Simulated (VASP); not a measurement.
Cd (hcp): the bulk modulus from VASP (plane waves, PAW) at several levels of theory. Static lattice, third-order Birch-Murnaghan fit over five volumes.

```json
[
 {"level": "PBE", "bulk modulus (GPa)": "38.6", "error against measurement": "-28.3 %"},
 {"level": "optB88-vdW", "bulk modulus (GPa)": "40.1", "error against measurement": "-25.4 %"}
]
```

Measured: 53.8 GPa at 0 K (as given by Vázquez-Parga, Fernández-Martínez, Viñes, J. Chem. Theory Comput. (2023), doi:10.1021/acs.jctc.3c00612, Supporting …; zero-point energy and finite temperature contributions removed).

The cell of the PBE run:

```cif
data_Cd2
_chemical_formula_sum 'Cd2'
_space_group_name_H-M_alt 'P 1'
_space_group_IT_number 1
_cell_length_a 3.00997
_cell_length_b 3.00997
_cell_length_c 5.94185
_cell_angle_alpha 90.000
_cell_angle_beta 90.000
_cell_angle_gamma 120.000
loop_
_space_group_symop_operation_xyz
  'x, y, z'
loop_
_atom_site_label
_atom_site_type_symbol
_atom_site_fract_x
_atom_site_fract_y
_atom_site_fract_z
_atom_site_occupancy
Cd1 Cd 0.33333 0.66667 0.25000 1
Cd2 Cd 0.66667 0.33333 0.75000 1
```

Only levels that ran to the end are used. Left out are those held back, those with too coarse a band path, GW runs whose mesh misses a band edge, hybrids' fits of cells that aren't cubic and levels without matching references; a question may draw on a part of the rest.

The compound is Cd in the hcp structure.
